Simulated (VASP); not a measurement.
# PmI (P-6m2) in VASP: single point with PBEsol+U

Aim: the single point of PmI with PBEsol+U.

All numbers are computed with VASP 6.6.1; they aren't measurements. Logs are shortened: lines on timing, memory, paths and dates and some standing lists are left out, and cuts for length are marked.

## (1) The structure

Symmetry: P-6m2, No. 187, hexagonal system. The conventional cell has a = 3.966 Å, b = 3.966 Å, c = 4.604 Å, α = 90.00°, β = 90.00°, γ = 120.00°. I (site symmetry -6m2) has 6 Pm at 3.25 Å as nearest neighbours. Around Pm (site symmetry -6m2) lie 6 I at 3.25 Å.

The cell comes from a database or a generator and needn't be the stable form of this composition.

## (2) Single point, PBEsol+U, collinear spin, typed start

INCAR reads:

```
SYSTEM = PmI
  PREC = Accurate
  ENCUT = 520
  EDIFF = 1E-7
  ISMEAR = 0
  SIGMA = 0.05
  LREAL = .False.
  LASPH = .True.
  NELM = 150
  ALGO = Fast
  ISIF = 2
  LWAVE = .False.
  LCHARG = .False.
  ISPIN = 2
  MAGMOM = 0 0 4 4
  LORBIT = 11
  LMAXMIX = 6
  LDAU = .True.
  LDAUTYPE = 2
  LDAUL = -1 3
  LDAUU = 0 2
  LDAUJ = 0 0
  LDAUPRINT = 1
  GGA = PS
  NBANDS = 34
```

KPOINTS reads:

```
regular mesh
0
Gamma
  6 6 2
  0 0 0
```

POSCAR reads:

```
PmI
1.0
    3.9662726500      0.0000000000      0.0000000000
   -1.9831363300      3.4348928800      0.0000000000
    0.0000000000      0.0000000000      9.2085410200
I Pm
2 2
Direct
    0.3333333333      0.6666666667      0.2500000000
    0.3333333333      0.6666666667      0.7500000000
    0.0000000000      0.0000000000      0.0000000000
    0.0000000000      0.0000000000      0.5000000000
```

Potentials or basis: VASP PAW PBE potentials, release 64 (I, Pm).

Launch:

```bash
cat potpaw_PBE.64/I/POTCAR potpaw_PBE.64/Pm/POTCAR > POTCAR
mpirun -np 1 vasp_std > vasp.out
```

OUTCAR:

```text
SYSTEM = PmI
   PREC = Accurate
   ENCUT = 520
   EDIFF = 1E-7
   ISMEAR = 0
   LREAL = .False.
   LASPH = .True.
   NELM = 150
   ISIF = 2
   ISPIN = 2
   LORBIT = 11
   GGA = PS

 ion  position               nearest neighbor table
   1  0.333  0.667  0.250-   3 3.25   4 3.25   3 3.25   4 3.25   3 3.25   4 3.25
   2  0.333  0.667  0.750-   3 3.25   4 3.25   3 3.25   4 3.25   3 3.25   4 3.25
   3  0.000  0.000  0.000-   1 3.25   2 3.25   1 3.25   2 3.25   1 3.25   2 3.25
   4  0.000  0.000  0.500-   1 3.25   2 3.25   1 3.25   2 3.25   1 3.25   2 3.25

  LATTYP: Found a hexagonal cell.
 ALAT       =     3.9662726500
 C/A-ratio  =     2.3217115495

  Lattice vectors:

 A1 = (   3.9662726500,   0.0000000000,   0.0000000000)
 A2 = (  -1.9831363300,   3.4348928800,   0.0000000000)
 A3 = (   0.0000000000,   0.0000000000,   9.2085410200)

Analysis of symmetry for initial positions (statically):
=====================================================================
 Subroutine PRICEL returns following result:

  LATTYP: Found a hexagonal cell.
 ALAT       =     3.9662726500
 C/A-ratio  =     1.1608557748
[... 12 lines left out ...]
 Subroutine GETGRP returns: Found 12 space group operations
 (whereof 12 operations were pure point group operations)
 out of a pool of 24 trial point group operations.

The static configuration has the point symmetry D_3h.

Analysis of symmetry for dynamics (positions and initial velocities):
=====================================================================
 Subroutine PRICEL returns following result:

  LATTYP: Found a hexagonal cell.
 ALAT       =     3.9662726500
 C/A-ratio  =     1.1608557748
[... 12 lines left out ...]
 Subroutine GETGRP returns: Found 12 space group operations
 (whereof 12 operations were pure point group operations)
 out of a pool of 24 trial point group operations.

The dynamic configuration has the point symmetry D_3h.

Analysis of structural, dynamic, and magnetic symmetry:
=====================================================================
 Subroutine PRICEL returns following result:

  LATTYP: Found a hexagonal cell.
 ALAT       =     3.9662726500
 C/A-ratio  =     1.1608557748
[... 12 lines left out ...]
 Subroutine GETGRP returns: Found 12 space group operations
 (whereof 12 operations were pure point group operations)
 out of a pool of 24 trial point group operations.

The overall configuration has the point symmetry D_3h.

 Subroutine INISYM returns: Found 12 space group operations
 (whereof 12 operations are pure point group operations),
 and found     2 'primitive' translations

----------------------------------------------------------------------------------------

                                     Primitive cell

  volume of cell :      62.7273

  direct lattice vectors                    reciprocal lattice vectors
     3.966272650  0.000000000  0.000000000     0.252125884  0.145564947  0.000000000
[... 173 lines left out ...]
  0.0000 -0.0000 -0.0000  0.0000 -0.0000  0.9171  0.0000
  0.0000 -0.0000 -0.0000  0.0000  0.0000  0.0000  0.9523

spin component  2

  0.0007  0.0000  0.0000  0.0000  0.0000  0.0000 -0.0000
  0.0000  0.0017  0.0000  0.0000  0.0000 -0.0000 -0.0000
  0.0000  0.0000  0.0016  0.0000 -0.0000 -0.0000 -0.0000
  0.0000  0.0000  0.0000  0.0007  0.0000  0.0000  0.0000
  0.0000  0.0000 -0.0000  0.0000  0.0016 -0.0000  0.0000
  0.0000 -0.0000 -0.0000  0.0000 -0.0000  0.0017  0.0000
 -0.0000 -0.0000 -0.0000  0.0000  0.0000  0.0000  0.0003

 occupancies and eigenvectors

  o =  0.0003  v =  0.0000  0.0000  0.0000  0.0000  0.0000  0.0000  0.0000  0.0000 -0.0000  0.0000 -0.0000 -0.0000 -0.0000  1.0000      0.0000  0.0000  0.0000  0.0000  0.0000  0.0000  0.0000  0.0000  0.0000  0.0000  0.0000  0.0000  0.0000  0.0000
  o =  0.0007  v =  0.0000  0.0000  0.0000  0.0000  0.0000  0.0000  0.0000  1.0000 -0.0000 -0.0000 -0.0000 -0.0000 -0.0000 -0.0000      0.0000  0.0000  0.0000  0.0000  0.0000  0.0000  0.0000  0.0000  0.0000  0.0000  0.0000  0.0000  0.0000  0.0000
  o =  0.0007  v =  0.0000  0.0000  0.0000  0.0000  0.0000  0.0000  0.0000  0.0000 -0.0000  0.0000  1.0000 -0.0000 -0.0000 -0.0000      0.0000  0.0000  0.0000  0.0000  0.0000  0.0000  0.0000  0.0000  0.0000  0.0000  0.0000  0.0000  0.0000  0.0000
  o =  0.0016  v =  0.0000  0.0000  0.0000  0.0000  0.0000  0.0000  0.0000  0.0000  0.0000  0.3129  0.0000  0.9498  0.0000  0.0000      0.0000  0.0000  0.0000  0.0000  0.0000  0.0000  0.0000  0.0000  0.0000  0.0000  0.0000  0.0000  0.0000  0.0000
  o =  0.0016  v =  0.0000  0.0000  0.0000  0.0000  0.0000  0.0000  0.0000 -0.0000 -0.0000 -0.9498  0.0000  0.3129  0.0000  0.0000      0.0000  0.0000  0.0000  0.0000  0.0000  0.0000  0.0000  0.0000  0.0000  0.0000  0.0000  0.0000  0.0000  0.0000
  o =  0.0017  v =  0.0000  0.0000  0.0000  0.0000  0.0000  0.0000  0.0000 -0.0000 -0.9999  0.0000 -0.0000  0.0000 -0.0161 -0.0000      0.0000  0.0000  0.0000  0.0000  0.0000  0.0000  0.0000  0.0000  0.0000  0.0000  0.0000  0.0000  0.0000  0.0000
  o =  0.0017  v =  0.0000  0.0000  0.0000  0.0000  0.0000  0.0000  0.0000  0.0000 -0.0161  0.0000  0.0000  0.0000  0.9999 -0.0000      0.0000  0.0000  0.0000  0.0000  0.0000  0.0000  0.0000  0.0000  0.0000  0.0000  0.0000  0.0000  0.0000  0.0000
  o =  0.0045  v = -0.0000  0.0000 -0.0000 -1.0000 -0.0000  0.0000 -0.0000  0.0000  0.0000  0.0000  0.0000  0.0000  0.0000  0.0000      0.0000  0.0000  0.0000  0.0000  0.0000  0.0000  0.0000  0.0000  0.0000  0.0000  0.0000  0.0000  0.0000  0.0000
  o =  0.0074  v =  1.0000  0.0000 -0.0000 -0.0000 -0.0000 -0.0000 -0.0000  0.0000  0.0000  0.0000  0.0000  0.0000  0.0000  0.0000      0.0000  0.0000  0.0000  0.0000  0.0000  0.0000  0.0000  0.0000  0.0000  0.0000  0.0000  0.0000  0.0000  0.0000
  o =  0.9171  v =  0.0000 -0.0248 -0.0000  0.0000  0.0000  0.9997  0.0000  0.0000  0.0000  0.0000  0.0000  0.0000  0.0000  0.0000      0.0000  0.0000  0.0000  0.0000  0.0000  0.0000  0.0000  0.0000  0.0000  0.0000  0.0000  0.0000  0.0000  0.0000
  o =  0.9171  v = -0.0000  0.9997  0.0000  0.0000 -0.0000  0.0248 -0.0000  0.0000  0.0000  0.0000  0.0000  0.0000  0.0000  0.0000      0.0000  0.0000  0.0000  0.0000  0.0000  0.0000  0.0000  0.0000  0.0000  0.0000  0.0000  0.0000  0.0000  0.0000
  o =  0.9196  v =  0.0000  0.0000  0.3129  0.0000  0.9498 -0.0000 -0.0000  0.0000  0.0000  0.0000  0.0000  0.0000  0.0000  0.0000      0.0000  0.0000  0.0000  0.0000  0.0000  0.0000  0.0000  0.0000  0.0000  0.0000  0.0000  0.0000  0.0000  0.0000
  o =  0.9196  v =  0.0000 -0.0000  0.9498 -0.0000 -0.3129 -0.0000  0.0000  0.0000  0.0000  0.0000  0.0000  0.0000  0.0000  0.0000      0.0000  0.0000  0.0000  0.0000  0.0000  0.0000  0.0000  0.0000  0.0000  0.0000  0.0000  0.0000  0.0000  0.0000
  o =  0.9523  v =  0.0000  0.0000 -0.0000  0.0000  0.0000  0.0000  1.0000  0.0000  0.0000  0.0000  0.0000  0.0000  0.0000  0.0000      0.0000  0.0000  0.0000  0.0000  0.0000  0.0000  0.0000  0.0000  0.0000  0.0000  0.0000  0.0000  0.0000  0.0000

 number of electron      44.0000007 magnetization      11.5557074

 Free energy of the ion-electron system (eV)
  ---------------------------------------------------
  ext. energy  EPLUGINS =         0.00000000
  ---------------------------------------------------
  free energy    TOTEN  =       -23.11936774 eV

  energy without entropy =      -23.11198820  energy(sigma->0) =      -23.11567797

 E-fermi :   7.6678     XC(G=0):  -9.8972

 val. band max:        7.6611796560   @ k =   0.3333   0.3333   0.0000
 cond. band min:       7.6697673250   @ k =   0.3333   0.1667   0.0000
 fundamental gap:      0.0085876690
 Fermi energy:         7.6678141750

 spin component 1

 k-point     1 :       0.0000    0.0000    0.0000
  band No.  band energies     occupation
      1     -30.8337      1.00000
      2     -30.8305      1.00000
      3     -11.8244      1.00000
      4     -11.5085      1.00000
      5     -11.3012      1.00000
      6     -11.3012      1.00000
[... 507 lines left out ...]
     33       9.5574      0.00000
     34       9.5574      0.00000
 Fermi energy:         7.6678141750

 spin component 2

 k-point     1 :       0.0000    0.0000    0.0000
  band No.  band energies     occupation
      1     -28.5538      1.00000
      2     -28.5494      1.00000
      3     -10.3636      1.00000
      4      -9.8011      1.00000
      5      -9.5118      1.00000
      6      -9.5118      1.00000
[... 507 lines left out ...]
     33      12.7923      0.00000
     34      12.7939      0.00000

------------------------ aborting loop because EDIFF is reached ----------------------------------------

  FORCE on cell =-STRESS in cart. coord.  units (eV):
  Direction    XX          YY          ZZ          XY          YZ          ZX
  --------------------------------------------------------------------------------------
  -------------------------------------------------------------------------------------
  Total        1.6656191      1.6656191      0.3134398     -0.0000000      0.0000000     -0.0000000
  in kB       21.2715771     21.2715772      4.0029314     -0.0000000      0.0000000     -0.0000000
  external PRESSURE =      15.5153619 kB  Pullay stress =       0.0000000 kB

 VOLUME and BASIS-vectors are now :
 -----------------------------------------------------------------------------
  energy-cutoff  :      520.00
  volume of cell :      125.45
      direct lattice vectors                 reciprocal lattice vectors
     3.966272650  0.000000000  0.000000000     0.252125884  0.145564947  0.000000000
    -1.983136330  3.434892880  0.000000000     0.000000000  0.291129894  0.000000000
     0.000000000  0.000000000  9.208541020     0.000000000  0.000000000  0.108594836

 POSITION                                       TOTAL-FORCE (eV/Angst)
 -----------------------------------------------------------------------------------
     -0.00000      2.28993      2.30214        -0.000000     -0.000000      0.000000
     -0.00000      2.28993      6.90641        -0.000000     -0.000000     -0.000000
      0.00000      0.00000      0.00000         0.000000      0.000000     -0.000000
      0.00000      0.00000      4.60427         0.000000      0.000000     -0.000000
 -----------------------------------------------------------------------------------
    total drift:                                0.000000     -0.000000      0.000000

  FREE ENERGIE OF THE ION-ELECTRON SYSTEM (eV)
  ---------------------------------------------------
  free  energy   TOTEN  =       -23.1193677438 eV

  energy  without entropy=      -23.1119881963  energy(sigma->0) =      -23.11567797

 total charge

# of ion       s       p       d       f       tot
--------------------------------------------------
    1        1.495   2.802   0.047   0.000   4.343
    2        1.495   2.802   0.047   0.000   4.343
    3        1.998   5.513   0.405   4.637  12.554
    4        1.998   5.513   0.405   4.637  12.554
--------------------------------------------------
tot          6.986  16.629   0.903   9.275  33.793

 magnetization (x)

# of ion       s       p       d       f       tot
--------------------------------------------------
    1       -0.003  -0.047   0.029   0.000  -0.021
    2       -0.003  -0.047   0.029   0.000  -0.021
    3       -0.000   0.023   0.230   4.621   4.874
    4       -0.000   0.023   0.230   4.621   4.874
--------------------------------------------------
tot         -0.006  -0.049   0.518   9.242   9.704
```

Run time: 5.7 min. Hardware: 1 thread of Intel Xeon 6975P-C (Granite Rapids), shared host; peak memory 0.34 GiB.

Results:

```
Free energy                                           : -23.1194 eV
Pressure                                              : 1.6 GPa
Band gap on the k mesh                                : none (metal or under the smearing width)
Net moment                                            : 11.56 μB per cell
Site moments                                          : I -0.02; Pm +4.87 μB
Valence electrons inside the program's atomic spheres : I 4.34; Pm 12.55
```

Levels at points of the mesh, in eV from the Fermi level:
Spin up:
```csv
k point,band 25,band 26,band 27,band 28,band 29,band 30,band 31,band 32
"(0.00, 0.00, 0.00)",-0.21,-0.04,-0.04,0.36,0.50,0.77,0.77,1.45
"(0.50, 0.00, 0.00)",-0.24,-0.20,-0.09,-0.08,1.41,1.74,1.81,1.81
"(0.00, 0.00, 0.50)",-0.13,-0.13,-0.13,-0.13,0.95,0.95,1.13,1.13
"(0.50, 0.00, 0.50)",-0.30,-0.30,-0.08,-0.08,0.88,0.88,1.80,1.81
```
Spin down:
| k point | band 13 | band 14 | band 15 | band 16 | band 17 | band 18 | band 19 | band 20 |
| --- | --- | --- | --- | --- | --- | --- | --- | --- |
| (0.00, 0.00, 0.00) | -3.37 | -3.37 | -3.36 | -3.36 | -0.99 | 1.36 | 1.67 | 1.99 |
| (0.50, 0.00, 0.00) | -5.18 | -5.02 | -4.32 | -3.80 | -0.34 | 0.62 | 2.11 | 2.64 |
| (0.00, 0.00, 0.50) | -3.36 | -3.36 | -3.36 | -3.36 | 0.24 | 0.24 | 2.18 | 2.18 |
| (0.50, 0.00, 0.50) | -4.97 | -4.97 | -4.08 | -4.08 | 0.24 | 0.24 | 1.37 | 1.37 |

Eigenvalues of the final occupation matrices:
```csv
site,spin,trace,eigenvalues
site 3 f,1,4.64,0.00 0.01 0.92 0.92 0.92 0.92 0.95
site 3 f,2,0.01,0.00 0.00 0.00 0.00 0.00 0.00 0.00
site 4 f,1,4.64,0.00 0.01 0.92 0.92 0.92 0.92 0.95
site 4 f,2,0.01,0.00 0.00 0.00 0.00 0.00 0.00 0.00
```

Caveat: the magnetic or orbital state may not be the lowest; the PAW data sets were made with another functional, which shifts forces and pressure a little; spin-orbit coupling is left out, which moves the levels of the heavy elements. The state reached can hang on the start; a lower one may exist.
